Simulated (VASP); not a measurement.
# BN (Cmcm) in VASP: notebook, part 2 of 2

VASP 6.6.1.

## Step 3: Single point, PBE

The input, INCAR:

```
PREC     = Accurate       # precision mode
ENCUT    = 520            # plane-wave cutoff, eV
EDIFF    = 1E-7           # SCF threshold, eV
ISMEAR   = 0              # smearing method
SIGMA    = 0.01           # smearing width, eV
LREAL    = Auto         
LASPH    = True           # aspherical terms in the spheres
NELM     = 100            # most SCF steps
ALGO     = Normal         # electronic algorithm
ISIF     = 2              # what is computed and relaxed
LWAVE    = False          # write WAVECAR
LCHARG   = False          # write CHGCAR
GGA      = PE             # functional
NBANDS   = 96             # bands
```

The input, KPOINTS:

```
Automatic mesh
0
Gamma
  1 1 1
  0.25 0.25 0.25
```

The input, POSCAR:

```
BN
1.0
    7.4650312809      0.0000000000      0.0000000000
   -3.7325156404      6.4649067293      0.0000000000
    0.0000000000      0.0000000000      6.4954828800
B N
18 18
Direct
    0.1111968462      0.2221364871      0.2500000000
    0.2221364871      0.1111968462      0.7500000000
    0.1111968462      0.5554698204      0.2500000000
    0.2221364871      0.4445301796      0.7500000000
    0.1111968462      0.8888031538      0.2500000000
    0.2221364871      0.7778635129      0.7500000000
    0.4445301796      0.2221364871      0.2500000000
    0.5554698204      0.1111968462      0.7500000000
    0.4445301796      0.5554698204      0.2500000000
    0.5554698204      0.4445301796      0.7500000000
    0.4445301796      0.8888031538      0.2500000000
    0.5554698204      0.7778635129      0.7500000000
    0.7778635129      0.2221364871      0.2500000000
    0.8888031538      0.1111968462      0.7500000000
    0.7778635129      0.5554698204      0.2500000000
    0.8888031538      0.4445301796      0.7500000000
    0.7778635129      0.8888031538      0.2500000000
    0.8888031538      0.7778635129      0.7500000000
    0.1114069255      0.2219264078      0.7500000000
    0.2219264078      0.1114069255      0.2500000000
    0.1114069255      0.5552597412      0.7500000000
    0.2219264078      0.4447402588      0.2500000000
    0.1114069255      0.8885930745      0.7500000000
    0.2219264078      0.7780735922      0.2500000000
    0.4447402588      0.2219264078      0.7500000000
    0.5552597412      0.1114069255      0.2500000000
    0.4447402588      0.5552597412      0.7500000000
    0.5552597412      0.4447402588      0.2500000000
    0.4447402588      0.8885930745      0.7500000000
    0.5552597412      0.7780735922      0.2500000000
    0.7780735922      0.2219264078      0.7500000000
    0.8885930745      0.1114069255      0.2500000000
    0.7780735922      0.5552597412      0.7500000000
    0.8885930745      0.4447402588      0.2500000000
    0.7780735922      0.8885930745      0.7500000000
    0.8885930745      0.7780735922      0.2500000000
```

Potentials or basis: VASP PAW PBE potentials, release 64 (B, N).

Launch:

```sh
> cat potpaw_PBE.64/B/POTCAR potpaw_PBE.64/N/POTCAR > POTCAR
> mpirun -np 1 vasp_std > vasp.out
```

OUTCAR:

```text
PREC = Accurate
   ENCUT = 520
   EDIFF = 1E-7
   ISMEAR = 0
   LREAL = Auto
   LASPH = True
   NELM = 100
   ISIF = 2
   GGA = PE

 ion  position               nearest neighbor table
   1  0.111  0.222  0.250-  20 1.43  22 1.44  32 1.44
   2  0.222  0.111  0.750-  19 1.43  23 1.44  25 1.44
   3  0.111  0.555  0.250-  22 1.43  34 1.44  24 1.44
   4  0.222  0.445  0.750-  21 1.43  27 1.44  19 1.44
   5  0.111  0.889  0.250-  24 1.43  20 1.44  36 1.44
   6  0.222  0.778  0.750-  23 1.43  21 1.44  29 1.44
[... 37 lines left out ...]
 A1 = (   7.4650312809,   0.0000000000,   0.0000000000)
 A2 = (  -3.7325156404,   6.4649067293,   0.0000000000)
 A3 = (   0.0000000000,   0.0000000000,   6.4954828800)

Analysis of symmetry for initial positions (statically):
=====================================================================
 Subroutine PRICEL returns following result:

  LATTYP: Found a hexagonal cell.
 ALAT       =     2.4883437608
 C/A-ratio  =     2.6103639627

  Lattice vectors:

 A1 = (   2.4883437608,   0.0000000000,   0.0000000000)
 A2 = (  -1.2441718800,   2.1549689096,   0.0000000000)
 A3 = (   0.0000000000,   0.0000000000,   6.4954828800)

   9 primitive cells build up your supercell.

 Routine SETGRP: Setting up the symmetry group for a
 hexagonal supercell.

 Subroutine GETGRP returns: Found  8 space group operations
 (whereof  4 operations were pure point group operations)
 out of a pool of 24 trial point group operations.

The static configuration has the point symmetry C_2h.
 The point group associated with its full space group is D_2h.

Analysis of symmetry for dynamics (positions and initial velocities):
=====================================================================
 Subroutine PRICEL returns following result:

  LATTYP: Found a hexagonal cell.
 ALAT       =     2.4883437608
 C/A-ratio  =     2.6103639627

  Lattice vectors:

[... 124 lines left out ...]
   LEPSILON=     F    determine dielectric tensor
   LRPA    =     F    only Hartree local field effects (RPA)
 non-spin polarized calculation
 Gauss-broadening in eV      SIGMA  =   0.01
  energy-cutoff  :      520.00
  volume of cell :      313.48
 maximum number of plane-waves:      8452
   NGX = 27   NGY = 27   NGZ = 25

 number of electron     144.0000001 magnetization

 Free energy of the ion-electron system (eV)
  ---------------------------------------------------
  ext. energy  EPLUGINS =         0.00000000
  ---------------------------------------------------
  free energy    TOTEN  =      -316.54685419 eV

  energy without entropy =     -316.54685419  energy(sigma->0) =     -316.54685419

 E-fermi :   2.3953     XC(G=0): -10.2545

 val. band max:        2.2880917890   @ k =   0.2500   0.2500   0.2500
 cond. band min:       7.0835336731   @ k =   0.2500   0.2500   0.2500
 fundamental gap:      4.7954418840
 Fermi energy:         2.3952583231

 k-point     1 :       0.2500    0.2500    0.2500
  band No.  band energies     occupation
      1     -14.9509      2.00000
      2     -14.7184      2.00000
      3     -14.4246      2.00000
      4     -14.4246      2.00000
      5     -14.2077      2.00000
      6     -14.2077      2.00000
[... 76 lines left out ...]
     83       9.3375      0.00000
     84       9.7134      0.00000

 k-point     2 :      -0.2500    0.5000    0.2500
  band No.  band energies     occupation
      1     -14.9519      2.00000
      2     -14.7195      2.00000
      3     -14.4256      2.00000
      4     -14.4231      2.00000
      5     -14.2088      2.00000
      6     -14.2061      2.00000
[... 76 lines left out ...]
     83       9.3343      0.00000
     84       9.7308      0.00000
 [bands above 84 left out]

------------------------ aborting loop because EDIFF is reached ----------------------------------------

  FORCE on cell =-STRESS in cart. coord.  units (eV):
  Direction    XX          YY          ZZ          XY          YZ          ZX
  --------------------------------------------------------------------------------------
  -------------------------------------------------------------------------------------
  Total       22.8046976     21.5020932      7.1132792     -1.1280885      0.0000000      0.0000000
  in kB      116.5546386    109.8970374     36.3559166     -5.7656518      0.0000000      0.0000000
  external PRESSURE =      87.6025309 kB  Pullay stress =       0.0000000 kB

 VOLUME and BASIS-vectors are now :
 -----------------------------------------------------------------------------
  energy-cutoff  :      520.00
  volume of cell :      313.48
      direct lattice vectors                 reciprocal lattice vectors
     7.465031281  0.000000000  0.000000000     0.133957912  0.077340636  0.000000000
    -3.732515640  6.464906729  0.000000000     0.000000000  0.154681273  0.000000000
     0.000000000  0.000000000  6.495482880     0.000000000  0.000000000  0.153953142

 POSITION                                       TOTAL-FORCE (eV/Angst)
 -----------------------------------------------------------------------------------
      0.00096      1.43609      1.62387        -0.186828      0.107865      0.000000
      1.24321      0.71888      4.87161         0.186828     -0.107865      0.000000
     -1.24321      3.59106      1.62387        -0.186828      0.107865     -0.000000
     -0.00096      2.87385      4.87161         0.186828     -0.107865     -0.000000
     -2.48738      5.74603      1.62387        -0.186828      0.107865     -0.000000
     -1.24513      5.02882      4.87161         0.186828     -0.107865     -0.000000
[... 28 lines left out ...]
      2.49166      5.74467      4.87161        -0.187401      0.108196      0.000000
      3.72920      5.03017      1.62387         0.187401     -0.108196     -0.000000
 -----------------------------------------------------------------------------------
    total drift:                                0.000000     -0.000000      0.000000

  FREE ENERGIE OF THE ION-ELECTRON SYSTEM (eV)
  ---------------------------------------------------
  free  energy   TOTEN  =      -316.5468541864 eV

  energy  without entropy=     -316.5468541864  energy(sigma->0) =     -316.54685419
```

Run time: 2.1 min. Hardware: 1 thread of Intel Xeon Platinum 8259CL at 2.50GHz (Skylake/Cascade Lake), shared host; peak memory 0.37 GiB.

What came out:

```
Free energy            : -316.5469 eV
Pressure               : 8.8 GPa
Largest force          : 0.216 eV/Å
Band gap on the k mesh : 4.80 eV
```

Forces in eV/Å, atoms in the order of the input:
```
B   -0.187  0.108  0.000
B    0.187 -0.108  0.000
B   -0.187  0.108  0.000
B    0.187 -0.108  0.000
B   -0.187  0.108  0.000
B    0.187 -0.108  0.000
B   -0.187  0.108  0.000
B    0.187 -0.108  0.000
B   -0.187  0.108  0.000
B    0.187 -0.108  0.000
B   -0.187  0.108  0.000
B    0.187 -0.108  0.000
B   -0.187  0.108  0.000
B    0.187 -0.108  0.000
B   -0.187  0.108  0.000
B    0.187 -0.108  0.000
B   -0.187  0.108  0.000
B    0.187 -0.108  0.000
N   -0.187  0.108  0.000
N    0.187 -0.108  0.000
N   -0.187  0.108  0.000
N    0.187 -0.108  0.000
N   -0.187  0.108  0.000
N    0.187 -0.108  0.000
N   -0.187  0.108  0.000
N    0.187 -0.108  0.000
N   -0.187  0.108  0.000
N    0.187 -0.108  0.000
N   -0.187  0.108  0.000
N    0.187 -0.108  0.000
N   -0.187  0.108  0.000
N    0.187 -0.108  0.000
N   -0.187  0.108  0.000
N    0.187 -0.108  0.000
N   -0.187  0.108  0.000
N    0.187 -0.108  0.000
```

Levels at points of the mesh, in eV from the valence-band top:
```csv
k point,band 70,band 71,band 72,band 73,band 74,band 75
"(0.25, 0.25, 0.25)",-0.33,-0.33,0.00,4.80,4.89,4.89
```

Caveat: the k points lie up to 0.97 Å⁻¹ apart; a shifted mesh leaves out Γ, where band edges can lie; this functional lacks dispersion, which binds the layers, so the pressure and a relaxed spacing across them are unreliable. A k mesh can miss the band edges.

## Step 4: Single point, PBE

The input, INCAR:

```
SYSTEM = BN
PREC     = Accurate       ! precision mode
ENCUT    = 520            ! plane-wave cutoff, eV
EDIFF    = 1E-7           ! SCF threshold, eV
ISMEAR   = -1             ! smearing method
SIGMA    = 0.01           ! smearing width, eV
LREAL    = Auto         
LASPH    = .TRUE.         ! aspherical terms in the spheres
NELM     = 60             ! most SCF steps
ALGO     = Normal         ! electronic algorithm
ISIF     = 2              ! what is computed and relaxed
LWAVE    = .FALSE.        ! write WAVECAR
LCHARG   = .FALSE.        ! write CHGCAR
GGA      = PE             ! functional
NBANDS   = 96             ! bands
```

The input, KPOINTS:

```
Automatic mesh
0
Gamma
  2 2 2
  0.5 0.5 0.5
```

Edit POSCAR of step 3 so:

```diff
@@ -2,4 +2,4 @@
 1.0
-    7.4650312809      0.0000000000      0.0000000000
-   -3.7325156404      6.4649067293      0.0000000000
+    7.4650312800      0.0000000000      0.0000000000
+   -3.7325156400      6.4649067300      0.0000000000
     0.0000000000      0.0000000000      6.4954828800
```

Potentials or basis: VASP PAW PBE potentials, release 64 (B, N).

Launch:

```sh
> cat potpaw_PBE.64/B/POTCAR potpaw_PBE.64/N/POTCAR > POTCAR
> mpirun -np 1 vasp_std > vasp.out
```

OUTCAR:

```text
SYSTEM = BN
   PREC = Accurate
   ENCUT = 520
   EDIFF = 1E-7
   ISMEAR = -1
   LREAL = Auto
   LASPH = .TRUE.
   NELM = 60
   ISIF = 2
   GGA = PE

 ion  position               nearest neighbor table
   1  0.111  0.222  0.250-  20 1.43  32 1.44  22 1.44
   2  0.222  0.111  0.750-  19 1.43  25 1.44  23 1.44
   3  0.111  0.555  0.250-  22 1.43  34 1.44  24 1.44
   4  0.222  0.445  0.750-  21 1.43  27 1.44  19 1.44
   5  0.111  0.889  0.250-  24 1.43  36 1.44  20 1.44
   6  0.222  0.778  0.750-  23 1.43  29 1.44  21 1.44
[... 37 lines left out ...]
 A1 = (   7.4650312800,   0.0000000000,   0.0000000000)
 A2 = (  -3.7325156400,   6.4649067300,   0.0000000000)
 A3 = (   0.0000000000,   0.0000000000,   6.4954828800)

Analysis of symmetry for initial positions (statically):
=====================================================================
 Subroutine PRICEL returns following result:

  LATTYP: Found a hexagonal cell.
 ALAT       =     2.4883437605
 C/A-ratio  =     2.6103639630

  Lattice vectors:

 A1 = (   2.4883437605,   0.0000000000,   0.0000000000)
[... 177 lines left out ...]
  band No.  band energies     occupation
      1     -14.9441      2.00000
      2     -14.7113      2.00000
      3     -14.4175      2.00000
      4     -14.4175      2.00000
      5     -14.2003      2.00000
      6     -14.2003      2.00000
[... 337 lines left out ...]
     83       9.3245      0.00000
     84      10.1787      0.00000
 [bands above 84 left out]

------------------------ aborting loop because EDIFF is reached ----------------------------------------

  FORCE on cell =-STRESS in cart. coord.  units (eV):
  Direction    XX          YY          ZZ          XY          YZ          ZX
  --------------------------------------------------------------------------------------
  -------------------------------------------------------------------------------------
  Total       22.3031168     21.0313127      7.1396108     -1.1014147      0.0000000     -0.0000000
  in kB      113.9910628    107.4908816     36.4904971     -5.6293221      0.0000000     -0.0000000
  external PRESSURE =      85.9908138 kB  Pullay stress =       0.0000000 kB

 VOLUME and BASIS-vectors are now :
 -----------------------------------------------------------------------------
  energy-cutoff  :      520.00
  volume of cell :      313.48
      direct lattice vectors                 reciprocal lattice vectors
     7.465031280  0.000000000  0.000000000     0.133957912  0.077340636  0.000000000
    -3.732515640  6.464906730  0.000000000     0.000000000  0.154681273  0.000000000
     0.000000000  0.000000000  6.495482880     0.000000000  0.000000000  0.153953142

 POSITION                                       TOTAL-FORCE (eV/Angst)
 -----------------------------------------------------------------------------------
      0.00096      1.43609      1.62387        -0.186952      0.107937      0.000000
      1.24321      0.71888      4.87161         0.186952     -0.107937     -0.000000
     -1.24321      3.59106      1.62387        -0.186952      0.107937     -0.000000
     -0.00096      2.87385      4.87161         0.186952     -0.107937     -0.000000
     -2.48738      5.74603      1.62387        -0.186952      0.107937     -0.000000
     -1.24513      5.02882      4.87161         0.186952     -0.107937     -0.000000
[... 28 lines left out ...]
      2.49166      5.74467      4.87161        -0.187825      0.108441      0.000000
      3.72920      5.03017      1.62387         0.187825     -0.108441      0.000000
 -----------------------------------------------------------------------------------
    total drift:                                0.000000     -0.000000      0.000000

  FREE ENERGIE OF THE ION-ELECTRON SYSTEM (eV)
  ---------------------------------------------------
  free  energy   TOTEN  =      -316.0505305701 eV

  energy  without entropy=     -316.0505305701  energy(sigma->0) =     -316.05053057
```

OSZICAR:

```text
N       E                     dE             d eps       ncg     rms          rms(c)
DAV:   1     0.732869226594E+03    0.73287E+03   -0.74835E+04   776   0.142E+03
DAV:   2    -0.285461102273E+03   -0.10183E+04   -0.96182E+03   960   0.329E+02
DAV:   3    -0.347837248774E+03   -0.62376E+02   -0.61864E+02   928   0.843E+01
DAV:   4    -0.348947991165E+03   -0.11107E+01   -0.11081E+01   928   0.119E+01
DAV:   5    -0.348973443555E+03   -0.25452E-01   -0.25433E-01   912   0.171E+00    0.343E+01
DAV:   6    -0.319478971648E+03    0.29494E+02   -0.80621E+01   856   0.264E+01    0.156E+01
DAV:   7    -0.316759561933E+03    0.27194E+01   -0.49791E+00   864   0.697E+00    0.952E+00
DAV:   8    -0.316063126137E+03    0.69644E+00   -0.25829E+00   864   0.460E+00    0.112E+00
DAV:   9    -0.316041968878E+03    0.21157E-01   -0.10672E-01   864   0.107E+00    0.545E-01
DAV:  10    -0.316049788616E+03   -0.78197E-02   -0.11529E-02   880   0.342E-01    0.119E-01
DAV:  11    -0.316050564991E+03   -0.77638E-03   -0.21431E-03   848   0.147E-01    0.832E-02
DAV:  12    -0.316050527287E+03    0.37704E-04   -0.48238E-04   920   0.709E-02    0.135E-02
DAV:  13    -0.316050530118E+03   -0.28306E-05   -0.17658E-05   904   0.139E-02    0.267E-03
DAV:  14    -0.316050530664E+03   -0.54615E-06   -0.12900E-06   864   0.357E-03    0.161E-03
DAV:  15    -0.316050530570E+03    0.93749E-07   -0.55964E-08   640   0.755E-04
   1 F= -.31605053E+03 E0= -.31605053E+03  d E =-.316771E-14
```

stdout:

```text
POSCAR found type information on POSCAR B N
 POSCAR found :  2 types and      36 ions
 scaLAPACK will be used
 LDA part: xc-table for (Slater+PW92), standard interpolation
 POSCAR, INCAR and KPOINTS ok, starting setup
 FFT: planning ... GRIDC
 FFT: planning ... GRID_SOFT
 FFT: planning ... GRID
 WAVECAR not read
 entering main loop
```

It took 4 min on 1 thread of Intel Xeon Platinum 8259CL at 2.50GHz (Skylake/Cascade Lake), shared host; peak memory 0.39 GiB.

Results:

```
Free energy            : -316.0505 eV
Pressure               : 8.6 GPa
Largest force          : 0.217 eV/Å
Band gap on the k mesh : 4.62 eV
```

Forces on the atoms (eV/Å):
```
B   -0.187  0.108  0.000
B    0.187 -0.108  0.000
B   -0.187  0.108  0.000
B    0.187 -0.108  0.000
B   -0.187  0.108  0.000
B    0.187 -0.108  0.000
B   -0.187  0.108  0.000
B    0.187 -0.108  0.000
B   -0.187  0.108  0.000
B    0.187 -0.108  0.000
B   -0.187  0.108  0.000
B    0.187 -0.108  0.000
B   -0.187  0.108  0.000
B    0.187 -0.108  0.000
B   -0.187  0.108  0.000
B    0.187 -0.108  0.000
B   -0.187  0.108  0.000
B    0.187 -0.108  0.000
N   -0.188  0.108  0.000
N    0.188 -0.108  0.000
N   -0.188  0.108  0.000
N    0.188 -0.108  0.000
N   -0.188  0.108  0.000
N    0.188 -0.108  0.000
N   -0.188  0.108  0.000
N    0.188 -0.108  0.000
N   -0.188  0.108  0.000
N    0.188 -0.108  0.000
N   -0.188  0.108  0.000
N    0.188 -0.108  0.000
N   -0.188  0.108  0.000
N    0.188 -0.108  0.000
N   -0.188  0.108  0.000
N    0.188 -0.108  0.000
N   -0.188  0.108  0.000
N    0.188 -0.108  0.000
```

Stress tensor (GPa, compression positive):
```
11.40 -0.56  0.00
-0.56 10.75  0.00
 0.00  0.00  3.65
```

Levels at points of the mesh, in eV from the valence-band top:
| k point | band 69 | band 70 | band 71 | band 72 | band 73 | band 74 | band 75 | band 76 |
| --- | --- | --- | --- | --- | --- | --- | --- | --- |
| (0.25, 0.25, 0.25) | -0.58 | -0.50 | -0.50 | -0.17 | 4.62 | 4.71 | 4.71 | 5.35 |

Caveat: the cell stands under pressure; a shifted mesh leaves out Γ, where band edges can lie; this functional lacks dispersion, which binds the layers, so the pressure and a relaxed spacing across them are unreliable.

## Step 5: The runs side by side

```tsv
cell	k mesh	smearing	gap on the mesh (eV)	pressure (GPa)	largest force (eV/Å)
a = 2.488, b = 2.488, c = 6.495 Å, angles 90.0, 90.0, 120.0°, 4 atoms, atomic positions A	3 × 3 × 1, shifted	gaussian 0.01 eV	4.80	8.8	0.22
a = 7.465, b = 7.465, c = 6.495 Å, angles 90.0, 90.0, 120.0°, 36 atoms, atomic positions B	1 × 1 × 1, shifted	gaussian 0.01 eV	4.80	8.8	0.22
a = 7.465, b = 7.465, c = 6.495 Å, angles 90.0, 90.0, 120.0°, 36 atoms, atomic positions B	2 × 2 × 2, shifted	fermi-dirac 0.01 eV	4.62	8.6	0.22
```

Alike in all rows: task single point; level PBE; potentials or basis VASP PAW PBE potentials, release 64 (B, N); no spin polarisation; cutoff (eV) 520.

Caveats: some runs use coarse meshes; a shifted mesh leaves out Γ, where band edges can lie; this functional lacks dispersion, which binds the layers, so the pressure and a relaxed spacing across them are unreliable; the cell stands under pressure (at least some runs).

Total energies depend on the potentials used, so only differences within one code and one set of settings carry meaning.
